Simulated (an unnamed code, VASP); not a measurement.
# AlRu: VASP beside the unnamed code, part 2 of 2

Wanted: the spread between two codes on one cell, functional and k mesh. The cell is taken from a series of runs on this material, whose earlier steps may have relaxed, scaled, displaced or heated it; both programs get it as it stands.

VASP 6.6.1 and the unnamed code.

So far: The structure; VASP: zone-centre phonons, PBEsol.

### 3. The unnamed code: zone-centre phonons, PBEsol

Level of this step: the unnamed code beside VASP: Kohn-Sham DFT, plane waves, PBEsol (unnamed code).

The unnamed code runs on its PAW soft_1 files.

The same cell, functional, mesh and smearing now go to the unnamed code, which takes its cutoff from its data sets.

Input file input.yaml:

```yaml
crystal:
  lattice:
    - [2.9572294709, 0.0, 0.0]
    - [0.0, 2.9572294709, 0.0]
    - [0.0, 0.0, 3.0355265771]
  atoms:
    - { symbol: Al, position: [0.0, 0.0, 0.0] }
    - { symbol: Ru, position: [0.5, 0.5, 0.5] }
kpoints:
  mp_grid: { grid: [16, 16, 16] }
hamiltonian:
  xc: pbesol
  pseudopotentials: { kind: paw, paw: { folder: soft_1 }, xc_functional: pbe }
scf:
  occupations: { method: methfessel_paxton, width: 0.2 }
output:
  eigenvalues: true
phonons:
  method: dfpt
```

Started as:

```console
> dft run input.yaml --threads 4 --pin off --max-ram 10240MiB --backend cpu --events-out ev --progress --plain --runs-dir out
```

Numbers of over 12 decimals in the logs are rounded to 6 here.

Output:

```text
zone centre: on kpoints.mp_grid the ground state, and the responses unless they are solved on pairs of k-points, stand on 729 of the mesh's 4096 k-points, reduced under 8 symmetry operations, with k and −k counted as one. Each operation leaves every solved displacement unchanged or reverses it
Engine: dft, x86_64-unknown-linux-gnu
Pseudopotentials: kind: paw
Pseudopotential: Al, paw, valence charge 3, recommended cutoff 420 eV (normal), soft_1/Al.paw
Pseudopotential: Ru, paw, valence charge 16, recommended cutoff 420 eV (normal), soft_1/Ru.paw
Functional definition: PBEsol
  exchange = pbesol_x
  correlation = pbesol_c
Crystal: 2 atoms, lattice volume = 26.546 Å³
Basis set: ecut = 420 eV, 495 PW (Γ), exchange–correlation on 40×40×48 points (8 copies of the dense FFT grid, shifted against one another)
Bands: 14, of which v1, the nominal top of the filled ones, is band 10 counted from 1 (9 counted from 0)
Symmetry: 16 space group operations
k-points: 729 of 4096 (irreducible under 8 space group operations)
Non-local potential: Al, projectors of the file, l = 0: 2, l = 1: 2, l = 2: 1
Non-local potential: Ru, projectors of the file, l = 0: 3, l = 1: 2, l = 2: 2, l = 3: 1
PAW form: soft (Blöchl's): semilocal exchange-correlation on the pseudo side does not see the compensation charge
PAW frozen core: Al, regenerated for the run's functional, and the local potential with it (the file was generated under x = pbe(κ = 0.804, μ = 0.219515), c = pbe(β = 0.066725))
PAW frozen core: Ru, regenerated for the run's functional, and the local potential with it (the file was generated under x = pbe(κ = 0.804, μ = 0.219515), c = pbe(β = 0.066725))
PAW one-centre angular grid: Al, 110 points (default); XC on 64 Gauss nodes
PAW one-centre angular grid: Ru, 590 points (default); XC on 64 Gauss nodes
Initial density: superposition of atomic densities (chi_scale 0.1, normalization cell, long waves kept (reshape's long-wave potential 0.00 eV rms))
Initial wavefunctions: pseudopotential atomic-orbital guess
Functional: x = pbesol(κ = 0.804, μ = 0.123457), c = pbesol(β = 0.046)
SCF iter   1: F=—  HF=-6343.373247 eV  |F-HF|=—  |Δ(HF+E_count)|=         —  Δρ=1.16e-1  dr2=4.28e0  ethr=3.10e-3  ⟨swp⟩=4.8  Hψ=48414  notcnv=0
preconditioner: auto → none  [metal: Δε(μ)=0.002 eV  Ē_g=8.839 eV  σ=0.200 eV  W_gap=0.01  n_scr=6 (ndim 8)  ℏωp=23.9 eV  f_vac=0.000  D(μ)=1.42/eV (n_scr^D=18)  sad-step TF]
SCF iter   2: F=—  HF=-6342.710994 eV  |F-HF|=—  |Δ(HF+E_count)|=   6.62e-1  S|Δr|=    0.00e0  Δρ=6.92e-2  dr2=1.58e0  ethr=3.10e-3  ⟨swp⟩=2.9  Hψ=23589  notcnv=0  defer=56
SCF iter   3: F=—  HF=-6342.342777 eV  |F-HF|=—  |Δ(HF+E_count)|=   3.68e-1  S|Δr|=    0.00e0  Δρ=3.82e-3  dr2=3.68e-3  ethr=3.10e-3  ⟨swp⟩=2.2  Hψ=17257  notcnv=0  defer=56
SCF iter   4: F=—  HF=-6342.342230 eV  |F-HF|=—  |Δ(HF+E_count)|=   5.47e-4  S|Δr|=    0.00e0  Δρ=4.74e-4  dr2=1.21e-5  ethr=1.94e-5  ⟨swp⟩=1.6  Hψ=17243  notcnv=0  defer=56
SCF iter   5: F=—  HF=-6342.342242 eV  |F-HF|=—  |Δ(HF+E_count)|=   1.17e-5  S|Δr|=    0.00e0  Δρ=1.30e-4  dr2=3.36e-6  ethr=6.36e-8  ⟨swp⟩=2.0  Hψ=17059  notcnv=0  defer=56
SCF iter   6: F=—  HF=-6342.342241 eV  |F-HF|=—  |Δ(HF+E_count)|=   8.99e-7  S|Δr|=    0.00e0  Δρ=1.95e-5  dr2=7.27e-8  ethr=1.77e-8  ⟨swp⟩=2.6  Hψ=16300  notcnv=0  defer=56
SCF iter   7: F=—  HF=-6342.342240 eV  |F-HF|=—  |Δ(HF+E_count)|=   1.37e-6  S|Δr|=    0.00e0  Δρ=5.16e-6  dr2=6.23e-9  ethr=3.83e-10  ⟨swp⟩=2.9  Hψ=18152  notcnv=0  defer=56
SCF iter   8: F=—  HF=-6342.342240 eV  |F-HF|=—  |Δ(HF+E_count)|=   2.05e-9  S|Δr|=    0.00e0  Δρ=4.25e-7  dr2=2.94e-11  ethr=3.28e-11  ⟨swp⟩=2.7  Hψ=16148  notcnv=0  defer=56
SCF iter   9: F=-6342.342240 eV  HF=-6342.342240 eV  |F-HF|=0.00e0  |Δ(HF+E_count)|=  7.28e-12  S|Δr|=    0.00e0  Δρ=4.41e-8  dr2=5.53e-13  ethr=1.00e-12  ⟨swp⟩=5.4  Hψ=38703  notcnv=0
SCF 1 converged in 9 iterations: F = -6342.342240 eV  dr2 = 5.53e-13
  greatest PAW one-centre occupation: 1.000 electrons in one spin orbital (limit 2), on the Ru atom at site 1 (counted from 0), in its partial waves of l = 0
DFPT response loops at Γ: preconditioner auto → Kerker (q_TF=auto, 2.580 Å⁻¹) (partly filled bands, converged f_vac=0.000); β = 1.00, the filter's whole step (`scf.mixing.beta` (0.50) is not read by the response loops under this deck's `scf.mixing.preconditioner`; to damp them name `kerker` or `kerker_dos`, under which they read `scf.mixing.beta`, and type it under 1.00, their step now; both keys bind the ground state too); Broyden in place of MSR1
SCF converged after 9 iterations
Stability not checked: this state was not tested for a lower state beside it, because cold or Methfessel-Paxton smearing, or corrected tetrahedra, fill the levels in a way that the test cannot read (fill_not_monotonic; see scf.lower_state_search)
Free energy (F): -6342.342240 eV
Harris-Foulkes:  -6342.342240 eV  (|F-HF|=0.00e0)
Internal energy: -6342.340824 eV  (E = F + TS)
E sigma→0 (E₀):  -6342.341886 eV
Entropy (-TS):   -0.001416 eV (-0.708 meV/atom)
Fermi energy:    16.064163 eV
--- Per-component energies (eV) ---
  E_band       = -120.997652
  E_kinetic    = 488.341429
  E_local      = -1804.901449  (includes V_loc(G=0)·N_el)
  E_nonlocal   = 427.460164
  E_hartree    = 653.651025
  E_xc         = -208.340262
  E_vxc        = -246.250143  (∫ρ·V_xc dr)
  E_paw        = -3898.595101  (= ΣΔE_a)
  E_vpaw       = -292.950384  (= ΣTr[D̂ρ^β])
  E_aug_tail   = 0.000649  (compensation charges beyond the density's cutoff)
  E_ewald      = -2000.229715
  E_core_change = 0.272436  (= ΣΔE_core)
  E_smearing   = -0.001416  (= −TS)
  E_closure    = -0.000000  (closes the sum)
  Σ components = -6342.342240   (vs F -6342.342240, Δ=0.00e0)
--- Band table (eV; the first three rows and the last of 729) ---
  k-point 0: bands = [... 6 lower, 12.4126, 16.1901, 16.1901, 16.3531, 21.6273, 22.4222, 22.4222, 26.9924]
  k-point 1: bands = [... 6 lower, 12.4371, 16.1043, 16.1043, 16.3613, 21.2919, 22.5672, 22.5672, 26.8158]
  k-point 2: bands = [... 6 lower, 12.5083, 15.8760, 15.8760, 16.3849, 20.5146, 22.9734, 22.9734, 26.3456]
  k-point 728: bands = [... 6 lower, 11.3890, 17.5926, 17.7912, 18.7047, 20.0547, 20.2192, 20.2192, 24.5678]
--- Phonons (Γ-DFPT): 4 representative perturbations + reference, on 729 of 4096 k-points (Σ response iterations 12) ---
  k mesh reduced under 8 symmetry operations, with k and −k counted as one. Each operation leaves every solved displacement unchanged or reverses it
  ASR residual: 6.213e-5 → 0.000e0 eV/Å²; symmetrization residual: 2.380e-6 eV/Å²
  ASR residual per site (eV/Å²): 5.73e-6 6.21e-5
  Γ frequencies (cm⁻¹): 0.00 0.00 0.00 314.67 314.67 320.48
  non-analytic LO–TO correction: not included (Born effective charges unavailable; polar crystals: no LO–TO splitting at Γ)
```

Run time: 20 s. Hardware: 4 threads of Intel Xeon Platinum 8488C (Sapphire Rapids), shared host; peak memory 1 GiB.

In the SCF lines HF is the Harris–Foulkes energy and dr2 the Hartree energy of the density residual, in eV; the loop may stop once dr2 is under the threshold and the program's other checks hold. Hψ counts applications of the Hamiltonian.

### 4. Side by side

Known differences besides the potentials themselves: the data sets hold 19 valence electrons in the unnamed code (on its PAW soft_1 files) and 17 in VASP; the cutoff is 420 eV in the unnamed code and 500 eV in VASP; the unnamed code makes its cores anew for this functional, VASP keeps those of its PBE data sets. Total energies have different zeros and are not compared.

Both answers:

| quantity | unnamed code | VASP | difference |
| --- | --- | --- | --- |
| optical mode 1 to 2 (cm⁻¹) | 314.7 | 316.2 | -0.48 % |
| optical mode 3 (cm⁻¹) | 320.5 | 322.2 | -0.52 % |

Modes are paired by rising frequency, not by their patterns, so a pair may set unlike modes beside each other; they are those without the splitting of longitudinal modes.

### 5. Summary of results

```
r.m.s. difference of the optical zone-centre modes, each program's sorted by frequency (zone-centre phonons, PBEsol) : 1.6 cm⁻¹
difference in optical mode 3 (zone-centre phonons, PBEsol)                                                           : -0.5 %
```

What this shows: The r.m.s. difference of the optical zone-centre modes, each program's sorted by frequency is 1.6 cm⁻¹ (zone-centre phonons, PBEsol). The data sets hold unlike numbers of valence electrons (19 in the unnamed code and 17 in VASP), so part of the differences may come from the potentials. Among the rows given in per cent, the largest difference of the zone-centre phonons, PBEsol pair is in optical mode 3, -0.5 %. How closely two codes agree says nothing of how well the functional describes the real material.

[Lines on the potential files, build, host, timing and source positions are cut from VASP's logs without a mark.]

[Logs are printed without paths, hosts, clocks, repeated set-up lines and the standing remarks that a program may print on its own settings, such as how far it seeks lower states.]

[Hosts, paths, dates, database ids (printed as entryN), source tags and the programs' standing remarks are cut or masked in the printed files.]

[VASP runs that did not converge can be left out without a line of their own.]
